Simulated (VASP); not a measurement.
TiBr2 under changes of volume

One of the cells (25.175 Å³/atom); the others are scaled copies at fixed shape and fractional positions:

```
Br Ti
1.0
     3.65303    0.00000    0.00000
    -1.82652    3.16362    0.00000
     0.00000    0.00000    6.53499
Br Ti
2 1
Direct
  0.66667 0.33333 0.75000
  0.33333 0.66667 0.25000
  0.00000 0.00000 0.00000
```

- Program: VASP 6.6.1
- Functional: PBE
- Potentials or basis: VASP PAW PBE potentials, release 64 (Br, Ti_sv)
- Cutoff: 520 eV
- k mesh: 8 × 8 × 4
- Occupations: fermi-dirac, width 0.05 eV
- Spin: no spin polarisation

```tsv
volume (Å³/atom)	energy over the lowest point (meV/atom)	pressure (GPa)	largest force (eV/Å)
23.200	8.66	2.8	0.370
23.694	2.35	1.4	0.200
24.187	0.00	0.2	0.043
25.175	?	?	?
25.668	12.67	-2.7	0.356
26.162	22.31	-3.5	0.470
```

**Question.** What does the run at 25.175 Å³/atom give?

**Answer.** Energy over the lowest point 5.53 meV/atom; pressure -1.8 GPa; largest force 0.234 eV/Å.

Worked out: A Birch-Murnaghan fit of order 3 (a polynomial in V^(-2/3)) to the other rows has its minimum at 24.26 Å³/atom with B0 = V·E''(V) = 55 GPa and B' = 4.7 at fixed shape and positions, which overstates the stiffness. It gives 5.54 meV/atom at 25.175 Å³/atom, against the run's 5.53, and -dE/dV = -1.9 GPa, against -1.8.

Energies are extrapolated to zero smearing.

Caveats: the cell's inner coordinates are idealised or old, which leaves forces on the atoms; this functional lacks dispersion, which binds the layers, so the pressure and a relaxed spacing across them are unreliable.

Run times: 6 timed runs behind this (PBE equation of state; inputs of 3 atoms) needed 44 to 62 s of wall time each (median 48 s), on one MPI rank of Intel Xeon Platinum 8488C (Sapphire Rapids). Launch command: `mpirun -np 1 vasp_std > vasp.out`. The hosts were shared with other jobs.
